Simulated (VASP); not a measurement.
# PW (Pnma) in VASP: further runs

The runs below take PW through single point, with r2SCAN.

All numbers are computed with VASP 6.6.1; they aren't measurements. Logs are shortened: lines on timing, memory, paths and dates and some standing lists are left out, and cuts for length are marked.

### Step 1. The cell of the first run

The structure is orthorhombic, space group Pnma (No. 62). The conventional cell has a = 5.600 Å, b = 3.172 Å, c = 6.092 Å, α = 90.00°, β = 90.00°, γ = 90.00°. Within 3.3 Å of P (site symmetry m) lie 6 W at 2.31 to 2.93 Å and 6 P at 3.11 to 3.22 Å. W (site symmetry m) has 6 P at 2.31 to 2.93 Å and 6 W at 2.66 to 3.17 Å within 3.2 Å.

### Step 2. Single point, r2SCAN

The input, POSCAR:

```
PW
1.0
    5.6002937835      0.0000000000      0.0000000000
    0.0000000000      3.1718998200      0.0000000000
    0.0000000000      0.0000000000      6.0920460101
P W
4 4
Direct
    0.8000000000      0.7500000000      0.6200000000
    0.2000000000      0.2500000000      0.3800000000
    0.7000000000      0.2500000000      0.1200000000
    0.3000000000      0.7500000000      0.8800000000
    0.0000000000      0.7500000000      0.1750000000
    0.0000000000      0.2500000000      0.8250000000
    0.5000000000      0.2500000000      0.6750000000
    0.5000000000      0.7500000000      0.3250000000
```

The input, INCAR.step1:

```
SYSTEM = PW
PREC     = Accurate       ! precision mode
ENCUT    = 520            ! plane-wave cutoff, eV
ISMEAR   = -1             ! smearing method
SIGMA    = 0.01           ! smearing width, eV
LREAL    = .FALSE.        ! projectors in reciprocal space
LASPH    = .TRUE.         ! aspherical terms in the spheres
NELM     = 60             ! most SCF steps
NBANDS   = 48             ! bands
GGA      = PE             ! functional
ALGO     = Normal         ! electronic algorithm
EDIFF    = 1E-4           ! SCF threshold, eV
LWAVE    = .TRUE.         ! write WAVECAR
LCHARG   = .FALSE.        ! write CHGCAR
```

The input, INCAR.step2:

```
SYSTEM = PW
PREC     = Accurate       ! precision mode
ENCUT    = 520            ! plane-wave cutoff, eV
EDIFF    = 1E-7           ! SCF threshold, eV
ISMEAR   = -1             ! smearing method
SIGMA    = 0.01           ! smearing width, eV
LREAL    = .FALSE.        ! projectors in reciprocal space
LASPH    = .TRUE.         ! aspherical terms in the spheres
NELM     = 60             ! most SCF steps
ALGO     = Normal         ! electronic algorithm
ISIF     = 2              ! what is computed and relaxed
LWAVE    = .FALSE.        ! write WAVECAR
LCHARG   = .FALSE.        ! write CHGCAR
METAGGA  = R2SCAN         ! meta-GGA
LMIXTAU  = .TRUE.       
NBANDS   = 48             ! bands
ISTART   = 1
```

The input, KPOINTS:

```
regular mesh
0
G
  5 8 5
  0 0 0
```

Potentials or basis: VASP PAW PBE potentials, release 64 (P, W_sv).

Started as:

```
$ cat potpaw_PBE.64/P/POTCAR potpaw_PBE.64/W_sv/POTCAR > POTCAR
$ cp INCAR.step1 INCAR
$ mpirun -np 1 vasp_std > vasp.out
$ cp INCAR.step2 INCAR
$ mpirun -np 1 vasp_std > vasp.out
```

OUTCAR:

```text
SYSTEM = PW
   PREC = Accurate
   ENCUT = 520
   EDIFF = 1E-7
   ISMEAR = -1
   LREAL = .FALSE.
   LASPH = .TRUE.
   NELM = 60
   ISIF = 2
   METAGGA = R2SCAN
   ISTART = 1

 ion  position               nearest neighbor table
   1  0.800  0.750  0.620-   6 2.31   6 2.31   7 2.33   7 2.33   8 2.46   5 2.93
   2  0.200  0.250  0.380-   5 2.31   5 2.31   8 2.33   8 2.33   7 2.46   6 2.93
   3  0.700  0.250  0.120-   8 2.31   8 2.31   5 2.33   5 2.33   6 2.46   7 2.93
   4  0.300  0.750  0.880-   7 2.31   7 2.31   6 2.33   6 2.33   5 2.46   8 2.93
   5  0.000  0.750  0.175-   2 2.31   2 2.31   3 2.33   3 2.33   4 2.46   6 2.66   6 2.66   1 2.93
                             8 2.95   8 2.95
   6  0.000  0.250  0.825-   1 2.31   1 2.31   4 2.33   4 2.33   3 2.46   5 2.66   5 2.66   2 2.93
                             7 2.95   7 2.95
   7  0.500  0.250  0.675-   4 2.31   4 2.31   1 2.33   1 2.33   2 2.46   8 2.66   8 2.66   3 2.93
                             6 2.95   6 2.95
   8  0.500  0.750  0.325-   3 2.31   3 2.31   2 2.33   2 2.33   1 2.46   7 2.66   7 2.66   4 2.93
                             5 2.95   5 2.95

  LATTYP: Found a simple orthorhombic cell.
 ALAT       =     3.1718998200
 B/A-ratio  =     1.7655960469
 C/A-ratio  =     1.9206300185

  Lattice vectors:

 A1 = (   0.0000000000,  -3.1718998200,   0.0000000000)
 A2 = (   5.6002937835,   0.0000000000,   0.0000000000)
 A3 = (   0.0000000000,   0.0000000000,   6.0920460101)

Analysis of symmetry for initial positions (statically):
=====================================================================
 Subroutine PRICEL returns:
 Original cell was already a primitive cell.

 Routine SETGRP: Setting up the symmetry group for a
 simple orthorhombic supercell.

 Subroutine GETGRP returns: Found  8 space group operations
 (whereof  2 operations were pure point group operations)
 out of a pool of  8 trial point group operations.

The static configuration has the point symmetry S_2 .
 The point group associated with its full space group is D_2h.

Analysis of symmetry for dynamics (positions and initial velocities):
=====================================================================
 Subroutine PRICEL returns:
 Original cell was already a primitive cell.

 Routine SETGRP: Setting up the symmetry group for a
 simple orthorhombic supercell.

 Subroutine GETGRP returns: Found  8 space group operations
 (whereof  2 operations were pure point group operations)
[... 114 lines left out ...]
   NELM   =     60;   NELMIN=  2; NELMDL=  0     # of ELM steps
   EDIFF  = 0.1E-06   stopping-criterion for ELM
   LREAL  =      F    real-space projection
   EDIFFG = 0.1E-05   stopping-criterion for IOM
   NSW    =      0    number of steps for IOM
   IBRION =     -1    ionic relax: 0-MD 1-quasi-New 2-CG
   NFREE  =      0    steps in history (QN), initial steepest desc. (CG)
   ISIF   =      2    stress and relaxation
   ISYM   =      2    0-nonsym 1-usesym 2-fastsym
   POTIM  = 0.5000    time-step for ionic-motion
   TEBEG  =    0.0;   TEEND  =   0.0 temperature during run
   PSTRESS=    0.0 pullay stress
   NELECT =      76.0000    total number of electrons
   NUPDOWN=      -1.0000    fix difference up-down
   EMIN   =  10.00;   EMAX   =-10.00  energy-range for DOS
   EFERMI =   0.00;   METHOD = LEGACY
   ISMEAR =    -1;   SIGMA  =   0.01  broadening in eV -4-tet -1-fermi 0-gaus
   EFERMI_NEDOS =   21; number of points for ismear=-14 and -15
   IALGO  =     38    algorithm
   IMIX   =      4    mixing-type and parameters
     AMIX     =   0.40;   BMIX     =  1.00
     AMIX_MAG =   1.60;   BMIX_MAG =  1.00
  volume/ion in A,a.u.               =      13.53        91.29
  Fermi-wavevector in a.u.,A,eV,Ry     =   1.455174  2.749880 28.810757  2.117531
  Thomas-Fermi vector in A             =   2.572239
   LORBIT       =      0    0 simple, 1 ext, 2 COOP (PROOUT), +10 PAW based schemes
   METAGGA = R2SCAN    functional components
   LHFCALC =     F    Hartree Fock is set to
   AEXX    =    0.0000 exact exchange contribution
   IVDW    =     0    specifies the selected vdW correction
   LEPSILON=     F    determine dielectric tensor
   LRPA    =     F    only Hartree local field effects (RPA)
 non-spin polarized calculation
  energy-cutoff  :      520.00
  volume of cell :      108.22
 maximum number of plane-waves:      2946
 NGX is ok and might be reduce to    42
   NGX = 21   NGY = 11   NGZ = 23

 number of electron      75.9999989 magnetization

 Free energy of the ion-electron system (eV)
  ---------------------------------------------------
  ext. energy  EPLUGINS =         0.00000000
  ---------------------------------------------------
  free energy    TOTEN  =      -240.55837017 eV

  energy without entropy =     -240.55727930  energy(sigma->0) =     -240.55782474

 E-fermi :  12.3682     XC(G=0): -14.0364

 val. band max:       12.3590944285   @ k =   0.2000   0.1250   0.2000
 cond. band min:      12.3880281724   @ k =   0.2000   0.0000   0.2000
 fundamental gap:      0.0289337439
 Fermi energy:        12.3682087265

 k-point     1 :       0.0000    0.0000    0.0000
  band No.  band energies     occupation
      1     -63.7704      2.00000
      2     -63.7409      2.00000
      3     -63.6701      2.00000
      4     -63.6406      2.00000
      5     -27.9180      2.00000
      6     -27.9072      2.00000
[... 1213 lines left out ...]
     47      16.5896      0.00000
     48      17.0712      0.00000

 [... further k-points ...]
[... 5 lines left out ...]
  --------------------------------------------------------------------------------------
  -------------------------------------------------------------------------------------
  Total       26.6664397     33.3757249     24.9321281      0.0000000      0.0000000      0.0000000
  in kB      394.8045694    494.1375324    369.1275704      0.0000000      0.0000000      0.0000000
  external PRESSURE =     419.3565574 kB  Pullay stress =       0.0000000 kB

 VOLUME and BASIS-vectors are now :
 -----------------------------------------------------------------------------
  energy-cutoff  :      520.00
  volume of cell :      108.22
      direct lattice vectors                 reciprocal lattice vectors
     5.600293783  0.000000000  0.000000000     0.178562061  0.000000000  0.000000000
     0.000000000  3.171899820  0.000000000     0.000000000  0.315268469  0.000000000
     0.000000000  0.000000000  6.092046010     0.000000000  0.000000000  0.164148465

 POSITION                                       TOTAL-FORCE (eV/Angst)
 -----------------------------------------------------------------------------------
      4.48024      2.37892      3.77707         0.018307     -0.000000     -3.622831
      1.12006      0.79297      2.31498        -0.018307     -0.000000      3.622831
      3.92021      0.79297      0.73105        -0.018307      0.000000     -3.622831
      1.68009      2.37892      5.36100         0.018307     -0.000000      3.622831
      0.00000      2.37892      1.06611        -0.324286     -0.000000      0.968549
      0.00000      0.79297      5.02594         0.324286      0.000000     -0.968549
      2.80015      0.79297      4.11213         0.324286     -0.000000      0.968549
      2.80015      2.37892      1.97991        -0.324286     -0.000000     -0.968549
 -----------------------------------------------------------------------------------
    total drift:                                0.000000      0.000000     -0.000000

  FREE ENERGIE OF THE ION-ELECTRON SYSTEM (eV)
  ---------------------------------------------------
  free  energy   TOTEN  =      -240.5583701735 eV

  energy  without entropy=     -240.5572793002  energy(sigma->0) =     -240.55782474
```

OUTCAR.step1:

```text
SYSTEM = PW
   PREC = Accurate
   ENCUT = 520
   ISMEAR = -1
   LREAL = .FALSE.
   LASPH = .TRUE.
   NELM = 60
[... 1475 lines left out ...]
      0.00000      0.79297      5.02594         0.296392     -0.000000     -1.113323
      2.80015      0.79297      4.11213         0.296392     -0.000000      1.113323
      2.80015      2.37892      1.97991        -0.296392      0.000000     -1.113323
 -----------------------------------------------------------------------------------
    total drift:                                0.000000      0.000000     -0.000000

  FREE ENERGIE OF THE ION-ELECTRON SYSTEM (eV)
  ---------------------------------------------------
  free  energy   TOTEN  =       -72.2340695922 eV

  energy  without entropy=      -72.2325297818  energy(sigma->0) =      -72.23329969
```

Run time: 31 min. Hardware: 1 thread of Intel Xeon 8259CL, shared host; peak memory 0.3 GiB.

Results:

```yaml
Free_energy: -240.5584 eV
Pressure: 41.9 GPa
Largest_force: 3.623 eV/Å
Band_gap_on_the_k_mesh: zero (bands 38 and 39 overlap by 1.61 eV)
```

Forces on the atoms (eV/Å):
```
P    0.018  0.000 -3.623
P   -0.018  0.000  3.623
P   -0.018  0.000 -3.623
P    0.018  0.000  3.623
W   -0.324  0.000  0.969
W    0.324  0.000 -0.969
W    0.324  0.000  0.969
W   -0.324  0.000 -0.969
```

Levels at points of the mesh, in eV from the Fermi level:
| k point | band 35 | band 36 | band 37 | band 38 | band 39 | band 40 | band 41 | band 42 |
| --- | --- | --- | --- | --- | --- | --- | --- | --- |
| (0.00, 0.00, 0.00) | -1.79 | -1.74 | -1.11 | -0.82 | -0.73 | -0.43 | 1.03 | 1.37 |
| (0.00, 0.50, 0.00) | -2.29 | -2.29 | -0.53 | -0.53 | -0.53 | -0.53 | 1.90 | 1.90 |

Caveat: the stress differs along the axes, from 37 to 49 GPa; the PAW data sets were made with another functional, which shifts forces and pressure a little; spin-orbit coupling is left out, which moves the levels of the heavy elements.

### Step 3. Single point, r2SCAN

This run uses another cell than the first one, of 13.81 Å³/atom.

Edit POSCAR of step 2 so:

```diff
@@ -2,5 +2,5 @@
 1.0
-    5.6002937835      0.0000000000      0.0000000000
-    0.0000000000      3.1718998200      0.0000000000
-    0.0000000000      0.0000000000      6.0920460101
+    5.6397337716      0.0000000000      0.0000000000
+    0.0000000000      3.1942378787      0.0000000000
+    0.0000000000      0.0000000000      6.1349491561
 P W
```

The input, INCAR.step1:

```
  PREC = Accurate
  ENCUT = 520
  ISMEAR = -1
  SIGMA = 0.01
  LREAL = False
  LASPH = True
  NELM = 60
  NBANDS = 48
  GGA = PE
  ALGO = Normal
  EDIFF = 1E-4
  LWAVE = True
  LCHARG = False
```

The input, INCAR.step2:

```
  PREC = Accurate
  ENCUT = 520
  EDIFF = 1E-6
  ISMEAR = -1
  SIGMA = 0.01
  LREAL = False
  LASPH = True
  NELM = 60
  ALGO = Normal
  ISIF = 2
  LWAVE = False
  LCHARG = False
  METAGGA = R2SCAN
  LMIXTAU = True
  NBANDS = 48
  ISTART = 1
```

The input, KPOINTS:

```
regular mesh
0
Gamma
  5 8 5
```

Potentials or basis: VASP PAW PBE potentials, release 64 (P, W_sv).

Started as:

```
$ cat potpaw_PBE.64/P/POTCAR potpaw_PBE.64/W_sv/POTCAR > POTCAR
$ cp INCAR.step1 INCAR
$ mpirun -np 1 vasp_std > vasp.out
$ cp INCAR.step2 INCAR
$ mpirun -np 1 vasp_std > vasp.out
```

OUTCAR:

```text
PREC = Accurate
   ENCUT = 520
   EDIFF = 1E-6
   ISMEAR = -1
   LREAL = False
   LASPH = True
   NELM = 60
   ISIF = 2
   METAGGA = R2SCAN
   ISTART = 1

 ion  position               nearest neighbor table
   1  0.800  0.750  0.620-   6 2.32   6 2.32   7 2.35   7 2.35   8 2.48   5 2.95
   2  0.200  0.250  0.380-   5 2.32   5 2.32   8 2.35   8 2.35   7 2.48   6 2.95
   3  0.700  0.250  0.120-   8 2.32   8 2.32   5 2.35   5 2.35   6 2.48   7 2.95
   4  0.300  0.750  0.880-   7 2.32   7 2.32   6 2.35   6 2.35   5 2.48   8 2.95
   5  0.000  0.750  0.175-   2 2.32   2 2.32   3 2.35   3 2.35   4 2.48   6 2.68   6 2.68   1 2.95
                             8 2.97   8 2.97
[... 1447 lines left out ...]
  external PRESSURE =     338.4059890 kB  Pullay stress =       0.0000000 kB

 VOLUME and BASIS-vectors are now :
 -----------------------------------------------------------------------------
  energy-cutoff  :      520.00
  volume of cell :      110.52
      direct lattice vectors                 reciprocal lattice vectors
     5.639733772  0.000000000  0.000000000     0.177313334  0.000000000  0.000000000
     0.000000000  3.194237879  0.000000000     0.000000000  0.313063722  0.000000000
     0.000000000  0.000000000  6.134949156     0.000000000  0.000000000  0.163000536

 POSITION                                       TOTAL-FORCE (eV/Angst)
 -----------------------------------------------------------------------------------
      4.51179      2.39568      3.80367        -0.133521      0.000000     -3.397561
      1.12795      0.79856      2.33128         0.133521     -0.000000      3.397561
      3.94781      0.79856      0.73619         0.133521     -0.000000     -3.397561
      1.69192      2.39568      5.39876        -0.133521      0.000000      3.397561
      0.00000      2.39568      1.07362        -0.304462     -0.000000      0.798216
      0.00000      0.79856      5.06133         0.304462      0.000000     -0.798216
      2.81987      0.79856      4.14109         0.304462      0.000000      0.798216
      2.81987      2.39568      1.99386        -0.304462      0.000000     -0.798216
 -----------------------------------------------------------------------------------
    total drift:                               -0.000000      0.000000      0.000000

  FREE ENERGIE OF THE ION-ELECTRON SYSTEM (eV)
  ---------------------------------------------------
  free  energy   TOTEN  =      -241.1030996777 eV

  energy  without entropy=     -241.1019838098  energy(sigma->0) =     -241.10254174
```

It took 26 min on 1 thread of Intel Xeon 8259CL, shared host; peak memory 0.3 GiB.

What came out:

| Property | Result |
| --- | --- |
| Free energy | -241.1031 eV |
| Pressure | 33.8 GPa |
| Largest force | 3.400 eV/Å |
| Band gap on the k mesh | zero (bands 38 and 39 overlap by 1.59 eV) |

Forces on the atoms (eV/Å):
```
P   -0.134  0.000 -3.398
P    0.134  0.000  3.398
P    0.134  0.000 -3.398
P   -0.134  0.000  3.398
W   -0.304  0.000  0.798
W    0.304  0.000 -0.798
W    0.304  0.000  0.798
W   -0.304  0.000 -0.798
```

Caveat: the stress differs along the axes, from 30 to 41 GPa; the PAW data sets were made with another functional, which shifts forces and pressure a little; spin-orbit coupling is left out, which moves the levels of the heavy elements.

The gap in the log of VASP goes by the Fermi energy; the results here count the filled bands.